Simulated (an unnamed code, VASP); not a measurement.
# Cross-check of EuS between VASP and the unnamed code, part 2 of 2

Aim: how closely do two programs agree when they are given the same cell, functional and k mesh?  The cell comes out of the VASP series on this material, whose earlier steps may have relaxed, scaled or displaced it; both programs get it as it stands.

VASP 6.6.1 and the unnamed code.

So far: The structure; VASP: relaxation of cell and atoms, PBE.

## (3) the unnamed code: relaxation of cell and atoms, PBE

Level of this step: the unnamed code beside VASP: Kohn-Sham DFT, plane waves, PBE (unnamed code).

The unnamed code runs on its default PAW (the set named soft_2) files.

The same cell, functional, mesh and smearing now go to the unnamed code, which takes its cutoff from its data sets.

Input file input.yaml:

```yaml
crystal:
  lattice:
    - [0.0, 2.9140673945, 2.9140673945]
    - [2.9140673945, 0.0, 2.9140673945]
    - [2.9140673945, 2.9140673945, 0.0]
  atoms:
    - { symbol: Eu, position: [0.0, 0.0, 0.0], spin: 7.0 }
    - { symbol: S, position: [0.5, 0.5, 0.5] }
hamiltonian:
  xc: pbe
  pseudopotentials: { kind: paw }
magnetization:
  spin_polarized: true
kpoints:
  mp_grid: { grid: [14, 14, 14] }
scf:
  occupations: { method: methfessel_paxton, width: 0.15 }
relax:
  f_tol: 0.01
  max_steps: 60
  cell: { stress_tol: 0.05 }
output:
  forces: true
  stress: true
  write_density: true
  write_potential: true
  elf: true
  volumetric_format: npy
```

Command:

```console
dft run input.yaml --threads 4 --pin off --max-ram 9216MiB --backend cpu --events-out ev --progress --plain --runs-dir out
```

Numbers of over 12 decimals in the logs are rounded to 6 here.

Log:

```text
Engine: dft, aarch64-unknown-linux-gnu
Pseudopotentials: kind: paw
Pseudopotential: Eu, paw, valence charge 17, recommended cutoff 420 eV (normal), Eu.paw
Pseudopotential: S, paw, valence charge 6, recommended cutoff 420 eV (normal), S.paw
Functional definition: PBE
  parameter kappa = 0.804
  parameter beta = 0.066725
  exchange = pbe_x(kappa = kappa, mu = beta*pi^2/3)
  correlation = pbe_c(beta = beta)
Crystal: 2 atoms, lattice volume = 49.491 Å³
Basis set: ecut = 420 eV, 941 PW (Γ), exchange–correlation on 60×60×60 points (8 copies of the dense FFT grid, shifted against one another)
Bands: 19, of which v1, the nominal top of the filled ones, is band 12 counted from 1 (11 counted from 0)
Symmetry: 48 space group operations
Space group: Fm-3m (ITA 225), of the structure as read, at distance tolerance 3.7e-5 Å
Magnetic group: BNS 225.116 (UNI 1618), of the structure as read, at distance tolerance 3.7e-5 Å
k-points: 104 of 2744
Non-local potential: Eu, projectors of the file, l = 0: 3, l = 1: 2, l = 2: 2, l = 3: 3
Non-local potential: S, projectors of the file, l = 0: 2, l = 1: 2, l = 2: 2
PAW form: soft (Blöchl's): semilocal exchange-correlation on the pseudo side does not see the compensation charge
PAW one-centre angular grid: Eu, 590 points (default); XC on 64 Gauss nodes
PAW one-centre angular grid: S, 110 points (default); XC on 64 Gauss nodes
Initial density: superposition of atomic densities (chi_scale 0.1, normalization cell)
Starting moments: Σ|m| = 7 μB on 1 of 2 sites
Initial wavefunctions: pseudopotential atomic-orbital guess
Functional: x = pbe(κ = 0.804, μ = 0.219515), c = pbe(β = 0.066725)
SCF iter   1: F=—  HF=-9672.180567 eV  |F-HF|=—  |Δ(HF+E_count)|=         —  Δρ=3.67e-2 (↑3.67e-2 ↓2.39e-2)  dr2=8.44e-1  dr2_m=3.06e-1  M=6.781 μB ∫|m|=6.876 μB  β_m=0.30  ethr=3.10e-3  ⟨swp⟩=5.1  Hψ=19294  notcnv=0
Mixer restart at iter 1: flushing history
preconditioner: auto → Kerker (q_TF=auto, 2.401 Å⁻¹)  [metal: Δε(μ)=0.008 eV  Ē_g=12.067 eV  σ=0.150 eV  W_gap=0.03  n_scr=14 (ndim 8)  ℏωp=24.2 eV  f_vac=0.000  D(μ)=4.01/eV (n_scr^D=58)]
spin=Collinear: Kerker preconditioning applied to the charge; magnetization (m = ρ↑ − ρ↓) channel mixes plain (no charge-response kernel on spin).
SCF iter   2: F=—  HF=-9672.345095 eV  |F-HF|=—  |Δ(HF+E_count)|=   1.65e-1  Δρ=2.50e-2 (↑2.50e-2 ↓1.71e-2)  dr2=4.36e-1  dr2_m=1.43e-1  M=6.789 μB ∫|m|=6.887 μB  β_m=0.56  ethr=3.10e-3  ⟨swp⟩=2.6  Hψ=7564  notcnv=0  defer=230
SCF iter   3: F=—  HF=-9672.697529 eV  |F-HF|=—  |Δ(HF+E_count)|=   3.52e-1  Δρ=1.47e-2 (↑1.47e-2 ↓4.44e-3)  dr2=1.14e-1  dr2_m=2.72e-2  M=6.856 μB ∫|m|=6.970 μB  β_m=0.64  ethr=1.90e-3  ⟨swp⟩=2.9  Hψ=7350  notcnv=0  defer=242
SCF iter   4: F=—  HF=-9672.856064 eV  |F-HF|=—  |Δ(HF+E_count)|=         —  Δρ=6.33e-3 (↑6.33e-3 ↓2.64e-3)  dr2=4.27e-2  dr2_m=2.89e-3  M=6.908 μB ∫|m|=7.030 μB  β_m=0.64  ethr=4.95e-4  ⟨swp⟩=2.4  Hψ=8635  notcnv=0  defer=241
Mixer restart at iter 4: flushing history
SCF iter   5: F=—  HF=-9672.894600 eV  |F-HF|=—  |Δ(HF+E_count)|=   3.85e-2  Δρ=4.39e-3 (↑4.39e-3 ↓1.81e-3)  dr2=2.42e-2  dr2_m=1.24e-3  M=6.925 μB ∫|m|=7.050 μB  β_m=0.61  ethr=1.86e-4  ⟨swp⟩=2.6  Hψ=6022  notcnv=0  defer=251
SCF iter   6: F=—  HF=-9672.918208 eV  |F-HF|=—  |Δ(HF+E_count)|=   2.36e-2  Δρ=8.69e-4 (↑8.69e-4 ↓8.28e-4)  dr2=2.33e-3  dr2_m=3.28e-6  M=6.949 μB ∫|m|=7.078 μB  β_m=0.91  ethr=1.05e-4  ⟨swp⟩=2.2  Hψ=8371  notcnv=0  defer=252
SCF iter   7: F=—  HF=-9672.919162 eV  |F-HF|=—  |Δ(HF+E_count)|=   9.53e-4  Δρ=8.14e-4 (↑8.14e-4 ↓3.06e-4)  dr2=6.49e-4  dr2_m=6.71e-5  M=6.953 μB ∫|m|=7.083 μB  β_m=0.83  ethr=1.01e-5  ⟨swp⟩=2.6  Hψ=6370  notcnv=0  defer=254
SCF iter   8: F=—  HF=-9672.919101 eV  |F-HF|=—  |Δ(HF+E_count)|=   6.02e-5  Δρ=5.67e-4 (↑5.67e-4 ↓1.73e-4)  dr2=1.96e-4  dr2_m=2.91e-5  M=6.954 μB ∫|m|=7.084 μB  β_m=0.76  ethr=2.82e-6  ⟨swp⟩=2.0  Hψ=7256  notcnv=0  defer=249
SCF iter   9: F=—  HF=-9672.906758 eV  |F-HF|=—  |Δ(HF+E_count)|=         —  Δρ=2.24e-3 (↑2.24e-3 ↓2.75e-4)  dr2=2.11e-3  dr2_m=5.97e-4  M=6.978 μB ∫|m|=7.115 μB  β_m=0.76  ethr=8.51e-7  ⟨swp⟩=2.0  Hψ=4975  notcnv=0  defer=249
Mixer restart at iter 9: flushing history
iteration 9: the input's own smearing fills from here on; a Gaussian of 0.15 eV has filled iterations ahead of it
SCF iter  10: F=—  HF=-9672.907985 eV  |F-HF|=—  |Δ(HF+E_count)|=   1.23e-3  S|Δr|=    0.00e0  Δρ=4.53e-3 (↑4.53e-3 ↓2.38e-4)  dr2=7.94e-3  dr2_m=2.35e-3  M=6.960 μB ∫|m|=7.095 μB  β_m=0.43  ethr=8.51e-7  ⟨swp⟩=2.7  Hψ=7531  notcnv=0  defer=243  recentre
SCF iter  11: F=—  HF=-9672.906764 eV  |F-HF|=—  |Δ(HF+E_count)|=   1.22e-3  S|Δr|=    0.00e0  Δρ=1.81e-3 (↑1.81e-3 ↓1.98e-4)  dr2=1.50e-3  dr2_m=3.74e-4  M=6.979 μB ∫|m|=7.116 μB  β_m=0.47  ethr=8.51e-7  ⟨swp⟩=2.1  Hψ=7829  notcnv=0  defer=245
SCF iter  12: F=—  HF=-9672.906611 eV  |F-HF|=—  |Δ(HF+E_count)|=   1.54e-4  S|Δr|=    0.00e0  Δρ=2.11e-4 (↑2.11e-4 ↓8.44e-5)  dr2=3.85e-5  dr2_m=5.18e-6  M=6.976 μB ∫|m|=7.114 μB  β_m=0.73  ethr=8.51e-7  ⟨swp⟩=2.0  Hψ=6084  notcnv=0  defer=240
SCF iter  13: F=—  HF=-9672.903534 eV  |F-HF|=—  |Δ(HF+E_count)|=   3.08e-3  S|Δr|=    0.00e0  Δρ=1.17e-4 (↑1.17e-4 ↓3.02e-5)  dr2=5.20e-6  dr2_m=1.58e-6  M=6.975 μB ∫|m|=7.115 μB  β_m=0.87  ethr=1.67e-7  ⟨swp⟩=2.3  Hψ=5816  notcnv=0  defer=236
SCF iter  14: F=—  HF=-9672.903534 eV  |F-HF|=—  |Δ(HF+E_count)|=   6.80e-7  S|Δr|=    0.00e0  Δρ=7.13e-6 (↑6.48e-6 ↓7.13e-6)  dr2=8.17e-8  dr2_m=5.90e-9  M=6.976 μB ∫|m|=7.116 μB  β_m=0.79  ethr=4.35e-10  ⟨swp⟩=7.9  Hψ=24348  notcnv=0
SCF iter  15: F=—  HF=-9672.903534 eV  |F-HF|=—  |Δ(HF+E_count)|=   8.22e-8  S|Δr|=    0.00e0  Δρ=1.74e-5 (↑1.74e-5 ↓3.63e-6)  dr2=1.60e-7  dr2_m=3.25e-8  M=6.976 μB ∫|m|=7.116 μB  β_m=0.89  ethr=3.55e-10  ⟨swp⟩=8.6  Hψ=20746  notcnv=0
SCF iter  16: F=-9672.903534 eV  HF=-9672.903534 eV  |F-HF|=5.33e-9  |Δ(HF+E_count)|=   8.87e-9  S|Δr|=    0.00e0  Δρ=6.42e-6 (↑6.42e-6 ↓1.87e-6)  dr2=2.28e-8  dr2_m=4.91e-9  M=6.976 μB ∫|m|=7.116 μB  ethr=3.55e-10  ⟨swp⟩=6.8  Hψ=21664  notcnv=0
SCF 1 converged in 16 iterations: F = -9672.903534 eV  dr2 = 2.28e-8
  greatest PAW one-centre occupation: 1.000 electrons in one spin orbital (limit 2), on the Eu atom at site 0 (counted from 0), in its partial waves of l = 0
relax step   1: F+E_penalty+E_count = -9672.90353446 eV  Δ(F+E_penalty+E_count) = +0.000e0 eV  max|allowed force component| = 2.399e-30 eV/Å  Δτ_max = 0.0000 Å  P = +0.485 GPa  Ω = 49.491 Å³  (16 SCF iters, dr2 threshold 1.00e-7 eV, accepted)
[...]
relax step   2: F+E_penalty+E_count = -9672.90386796 eV  Δ(F+E_penalty+E_count) = -3.335e-4 eV  max|allowed force component| = 7.100e-30 eV/Å  Δτ_max = 0.0000 Å  P = -0.199 GPa  Ω = 50.142 Å³  energy of the carried Pulay correction = -2.299e-4 eV  (7 SCF iters, dr2 threshold 2.00e-7 eV, accepted)
[...]
relax step   3: F+E_penalty+E_count = -9672.90405629 eV  Δ(F+E_penalty+E_count) = -1.883e-4 eV  max|allowed force component| = 4.930e-30 eV/Å  Δτ_max = 0.0000 Å  P = -0.002 GPa  Ω = 49.951 Å³  energy of the carried Pulay correction = -1.629e-4 eV  (5 SCF iters, dr2 threshold 9.91e-8 eV, accepted)
[...]
relax step   4: F+E_penalty+E_count = -9672.90422660 eV  Δ(F+E_penalty+E_count) = -1.703e-4 eV  max|allowed force component| = 7.100e-30 eV/Å  Δτ_max = 0.0000 Å  P = -0.003 GPa  Ω = 49.951 Å³  stress off target by 2.80e-3 GPa  SCF on the basis re-selected at this cell (its energy is not comparable with the rows above)  (7 SCF iters)
basis re-selected at this cell: Δ(F+E_penalty+E_count) = -1.703e-4 eV, ΔP = -0.000 GPa vs the last step (what re-selecting the basis moved, of the pressure what is left beyond the Pulay correction that the steps carried, after the strain that the cell walked since its last selection, with what the two solves' SCF thresholds leave and, on support functions, any second-order correction that the steps lacked; it is no m [...]
SCF converged after 7 iterations
Stability not checked: this state was not tested for a lower state beside it, because cold or Methfessel-Paxton smearing, or corrected tetrahedra, fill the levels in a way that the test cannot read (fill_not_monotonic; see scf.lower_state_search)
Magnetization: 6.9803 μB (14.9901 up, 8.0099 down)
Absolute magnetization: 7.1206 μB (∫|ρ↑−ρ↓|, with the PAW one-centre terms)
Spin contamination: 0.0138 ħ² per cell (⟨S²⟩ above its minimum at these occupations)
Per-site moments (μB) at R_I (Å): [(6.728961, 1.205762), (-0.062957, 1.205762)]
Free energy (F): -9672.904227 eV
Harris-Foulkes:  -9672.904227 eV  (|F-HF|=7.28e-12)
Internal energy: -9672.934756 eV  (E = F + TS)
E sigma→0 (E₀):  -9672.911859 eV
Entropy (-TS):   0.030529 eV (15.265 meV/atom)
Fermi energy:    10.953267 eV
--- Per-component energies (eV) ---
  E_band       = 8.127429
  E_kinetic    = 462.926083
  E_local      = -2087.455638  (includes V_loc(G=0)·N_el)
  E_nonlocal   = 497.003063
  E_hartree    = 826.868722
  E_xc         = -277.424212
  E_vxc        = -294.338451  (∫ρ·V_xc dr)
  E_paw        = -6985.953309  (= ΣΔE_a)
  E_vpaw       = -223.744961  (= ΣTr[D̂ρ^β])
  E_aug_tail   = 0.000002  (compensation charges beyond the density's cutoff)
  E_ewald      = -2108.899466
  E_smearing   = 0.030529  (= −TS)
  E_closure    = 0.000000  (closes the sum)
  Σ components = -9672.904227   (vs F -9672.904227, Δ=0.00e0)
--- Forces (eV/Å), atoms counted from 1 ---
  atom   1  Eu     0.00000000    -0.00000000    -0.00000000
  atom   2  S     -0.00000000     0.00000000    -0.00000000
  max |Σ_I F_I| component: 1.35e-29 eV/Å
--- Stress (GPa, compression-positive) ---
       -0.002803      -0.000000      -0.000000
       -0.000000      -0.002803      -0.000000
       -0.000000      -0.000000      -0.002803
  P = ⅓ Tr σ = -0.0028 GPa (-0.028 kbar)
--- Band table (eV; the first three rows and the last of 208) ---
  k-point 0 ↑: bands = [... 8 lower, 10.6064, 10.7781, 10.7781, 10.7781, 11.1469, 11.1469, 11.1469, 12.0746, ... 3 higher]
  k-point 1 ↑: bands = [... 8 lower, 10.6021, 10.7650, 10.7650, 10.7784, 11.0436, 11.0760, 11.0760, 12.1293, ... 3 higher]
  k-point 2 ↑: bands = [... 8 lower, 10.5907, 10.7339, 10.7339, 10.7791, 10.9110, 10.9519, 10.9519, 12.2427, ... 3 higher]
  k-point 103 ↓: bands = [... 8 lower, 12.7332, 13.8146, 15.2336, 15.2604, 15.2779, 15.2996, 15.4786, 15.6893, ... 3 higher]
--- Relaxed structure (3 steps of the walk, 3 accepted, 1 SCFs on fresh bases) ---
  F+E_penalty+E_count = -9672.90422660 eV   max|allowed force component| = 7.100e-30 eV/Å   (the final SCF, on the basis selected at the relaxed cell)
  cell:  # Å, volume = 49.9508 Å³
    - [0, 2.923059, 2.923059]
    - [2.923059, 0, 2.923059]
    - [2.923059, 2.923059, 0]
  atoms:
    - { symbol: Eu, position: [0, 0, 0] }
    - { symbol: S, position: [0.500000, 0.500000, 0.500000] }
```

Run time: 26 s. Hardware: 4 threads of Arm Neoverse N1, shared host; peak memory 0.49 GiB; 91 s of CPU time.

## (4) Comparison

Known differences besides the PAW data sets themselves: both relaxations stop at a tolerance, which leaves soft axes loose, and VASP keeps its plane-wave basis; the cutoff is 420 eV in the unnamed code and 450 eV in VASP; VASP leaves aspherical gradient terms in its spheres out (LASPH is not set), the unnamed code keeps them; the unnamed code adds a Pulay correction to the stress that steers its cell, VASP none; site moments are counted in spheres of each program's own size. Total energies have different zeros and are not compared.

The two programs side by side:

```csv
quantity,unnamed code,VASP,difference
volume (Å³),49.95,49.45,+1.02 %
"edge a after relaxation, in the typed setting (Å)",4.134,4.120,+0.34 %
total moment (μB),6.98,6.97,+0.01
moment on Eu1 (μB),6.73,6.57,+0.16
moment on S2 (μB),-0.06,-0.08,+0.02
```

The walks stopped with 0.00 GPa left in the unnamed code and 0.01 GPa in VASP; each walk ends within a tolerance, so the volume difference is uncertain by about these residues over the bulk modulus, most in soft cells.

## (5) VASP: relaxation of cell and atoms, PBEsol, DFT+U

The relaxed volume is the usual yardstick between codes: its relative difference is about their pressure difference at one cell divided by the bulk modulus. The cell compared in this pair holds 50.72 Å³, against 49.49 Å³ for the pair before.

Input file INCAR:

```
SYSTEM = EuS
PREC = Accurate
ENCUT = 450
EDIFF = 1E-06
NELM = 150
ISMEAR = 1
SIGMA = 0.15
LREAL = .FALSE.
ALGO = Normal
GGA = PS
NBANDS = 18
ISPIN = 2
MAGMOM = 7 0
LDAU = .TRUE.
LDAUTYPE = 2
LDAUL = 3 -1
LDAUU = 6 0
LDAUJ = 0 0
LDAUPRINT = 1
LASPH = .TRUE.
LMAXMIX = 6
AMIX = 0.2
BMIX = 1E-04
AMIX_MAG = 0.8
BMIX_MAG = 1E-04
LORBIT = 11
LWAVE = .FALSE.
LCHARG = .FALSE.
KPAR = 4
IBRION = 2
NSW = 50
ISIF = 3
EDIFFG = -0.006
```

Input file POSCAR:

```
EuS
1.0
    0.0000000000      2.9380736066      2.9380736066
    2.9380736066      0.0000000000      2.9380736066
    2.9380736066      2.9380736066      0.0000000000
Eu S
1 1
Direct
    0.0000000000      0.0000000000      0.0000000000
    0.5000000000      0.5000000000      0.5000000000
```

Input file KPOINTS:

```
Automatic mesh
0
Gamma
14 14 14
0 0 0
```

PAW data sets: Eu and S (PBE family, release 64).

Command:

```console
mpirun -np 4 vasp_std
```

Log:

```text
[banner, memory and clock lines left out]
running    4 mpi-ranks, on    1 nodes
[...]
|                                                                             |
|               ----> ADVICE to this user running VASP <----                  |
|                                                                             |
|     You enforced a specific xc type in the INCAR file but a different       |
|     [... a line on the potential file left out ...]
|     I HOPE YOU KNOW WHAT YOU ARE DOING!                                     |
|                                                                             |

 LDA part: xc-table for (Slater+PW92), standard interpolation
 POSCAR, INCAR and KPOINTS ok, starting setup
[...]
entering main loop
       N       E                     dE             d eps       ncg     rms          rms(c)
DAV:   1     0.147545817487E+03    0.14755E+03   -0.83355E+03  9130   0.474E+03
DAV:   2     0.102790215928E+02   -0.13727E+03   -0.12180E+03  9776   0.336E+02
[...]
DAV:   7    -0.196853785314E+02   -0.10963E-05   -0.18772E-05 13728   0.310E-02    0.410E-02
DAV:   8    -0.196853787404E+02   -0.20903E-06   -0.48842E-07  6962   0.108E-02
   2 F= -.19685379E+02 E0= -.19685656E+02  d E =-.112358E-04  mag=     7.0000
 trial-energy change:   -0.000011  1 .order    0.000009   -0.000014    0.000032
 step:   0.3139(harm=  0.3139)  dis= 0.00000  next Energy=   -19.685370 (dE=-0.226E-05)
[...]
N       E                     dE             d eps       ncg     rms          rms(c)
DAV:   1    -0.196856093453E+02   -0.23081E-03   -0.21819E-03 10440   0.833E-01    0.627E-01
DAV:   2    -0.196854067123E+02    0.20263E-03   -0.61451E-04 11304   0.652E-01    0.217E-01
DAV:   3    -0.196853743010E+02    0.32411E-04   -0.14807E-04 11810   0.281E-01    0.158E-01
DAV:   4    -0.196853766113E+02   -0.23103E-05   -0.17766E-05 13366   0.380E-02    0.486E-02
DAV:   5    -0.196853738137E+02    0.27976E-05   -0.29974E-06  9574   0.253E-02    0.397E-02
DAV:   6    -0.196853725146E+02    0.12992E-05   -0.96065E-06 12066   0.289E-02    0.847E-02
DAV:   7    -0.196853726077E+02   -0.93169E-07   -0.13099E-06  7856   0.201E-02
   3 F= -.19685373E+02 E0= -.19685650E+02  d E =-.510313E-05  mag=     7.0000
[...]
reached required accuracy - stopping structural energy minimisation
```

From OUTCAR (step 5):

```text
  Total       -0.0115923     -0.0115923     -0.0115923      0.0000000      0.0000000     -0.0000000
  in kB       -0.3662699     -0.3662699     -0.3662699      0.0000000      0.0000000     -0.0000000
  external PRESSURE =      -0.3662699 kB  Pullay stress =       0.0000000 kB

 POSITION                                       TOTAL-FORCE (eV/Angst)
 -----------------------------------------------------------------------------------
      0.00000      0.00000      0.00000         0.000000      0.000000      0.000000
      2.93776      2.93776      2.93776        -0.000000      0.000000     -0.000000
 -----------------------------------------------------------------------------------
    total drift:                               -0.000000      0.000000      0.000000

  FREE ENERGIE OF THE ION-ELECTRON SYSTEM (eV)
  ---------------------------------------------------
  free  energy   TOTEN  =       -19.6853726077 eV

  energy  without entropy=      -19.6862054975  energy(sigma->0) =      -19.68565024

 magnetization (x)
# of ion       s       p       d       f       tot
--------------------------------------------------
    1       -0.013  -0.104   0.052   6.790   6.725
    2       -0.007  -0.061   0.000   0.000  -0.068
--------------------------------------------------
tot         -0.020  -0.166   0.052   6.790   6.656

[... 2 parts as in an earlier step ...]

[... 2 further parts left out ...]
[key lines of the parts left out:]
E-fermi :   3.4606
```

## (6) the unnamed code: relaxation of cell and atoms, PBEsol, DFT+U

The same cell, functional, mesh and smearing now go to the unnamed code, which takes its cutoff from its data sets.

The cell comes out of the VASP series on this material, whose earlier steps may have relaxed, scaled or displaced it; both programs get it as it stands.

input.yaml, the sections that differ from step 3:

```yaml
crystal:
  lattice:
    - [0.0, 2.9380736066, 2.9380736066]
    - [2.9380736066, 0.0, 2.9380736066]
    - [2.9380736066, 2.9380736066, 0.0]
  atoms:
    - { symbol: Eu, position: [0.0, 0.0, 0.0], spin: 7.0 }
    - { symbol: S, position: [0.5, 0.5, 0.5] }
hamiltonian:
  xc: pbesol
  pseudopotentials: { kind: paw }
  hubbard: { sites: [{ species: Eu, l: f, u_eff: 6.0 }] }
# magnetization, kpoints, scf, relax, output: as in step 3
```

Command:

```console
dft run input.yaml --threads 4 --pin off --max-ram 9216MiB --backend cpu --events-out ev --progress --plain --runs-dir out
```

Log:

```text
Eu: projections on atomic orbitals take those of the free atom [Kr 4d10] 4f7 5s2 5p6 5d0 6s2, of charge +0.00 (hamiltonian.pseudopotentials.projection_atoms); the dataset's partial waves leave at most 1.0e-3 of an orbital's norm unspanned inside its sphere
[...]
--- Relaxed structure (4 steps of the walk, 2 accepted, 1 SCFs on fresh bases) ---
[...]
cell:  # Å, volume = 50.7040 Å³
    - [0, 2.937678, 2.937678]
    - [2.937678, 0, 2.937678]
    - [2.937678, 2.937678, 0]
  atoms:
    - { symbol: Eu, position: [0, 0, 0] }
    - { symbol: S, position: [0.500000, 0.500000, 0.500000] }
[key lines of the parts left out:]
SCF converged after 3 iterations
Magnetization: 7.0000 μB (15.0000 up, 8.0000 down)
Free energy (F): -9553.443590 eV
Fermi energy:    9.694777 eV
P = ⅓ Tr σ = -0.0412 GPa (-0.412 kbar)
```

Run time: 40 s. Hardware: 4 threads; peak memory 0.58 GiB.

## (7) Differences

What differs besides the data sets and the points named for the pairs above, as far as they apply: U acts on the PAW sphere in VASP and on atomic orbitals in the unnamed code, so only states and trends compare; the unnamed code makes its cores anew for this functional, VASP keeps those of its PBE data sets. Total energies have different zeros and are not compared.

The two programs side by side:

```csv
quantity,unnamed code,VASP,difference
volume (Å³),50.70,50.71,-0.01 %
"edge a after relaxation, in the typed setting (Å)",4.154,4.155,+0.00 %
total moment (μB),7.00,7.00,0.00
moment on Eu1 (μB),6.84,6.72,+0.12
moment on S2 (μB),-0.07,-0.07,0.00
```

The walks stopped with -0.04 GPa left in the unnamed code and -0.04 GPa in VASP; each walk ends within a tolerance, so the volume difference is uncertain by about these residues over the bulk modulus, most in soft cells.

## (8) Outcome

| Property | Result |
| --- | --- |
| difference in volume (relaxation of cell and atoms, PBE) | 1.0 % |
| difference in moment on Eu1 (relaxation of cell and atoms, PBEsol, DFT+U) | 0.12 μB |

**Reading.** The difference in volume is 1.0 % (relaxation of cell and atoms, PBE), within the 1.2 % picked in this series as the mark of a large difference, as far as the stopping tolerances let one tell. How closely two codes agree says nothing of how well the functional describes the real material.

[Lines on the potential files, build, host, timing and source positions are cut from VASP's logs without a mark.]

[Logs are printed without paths, hosts, clocks, repeated set-up lines and the standing remarks that a program may print on its own settings, such as how far it seeks lower states.]

[Hosts, paths, dates, database ids (printed as entryN), source tags and the programs' standing remarks are cut or masked in the printed files.]
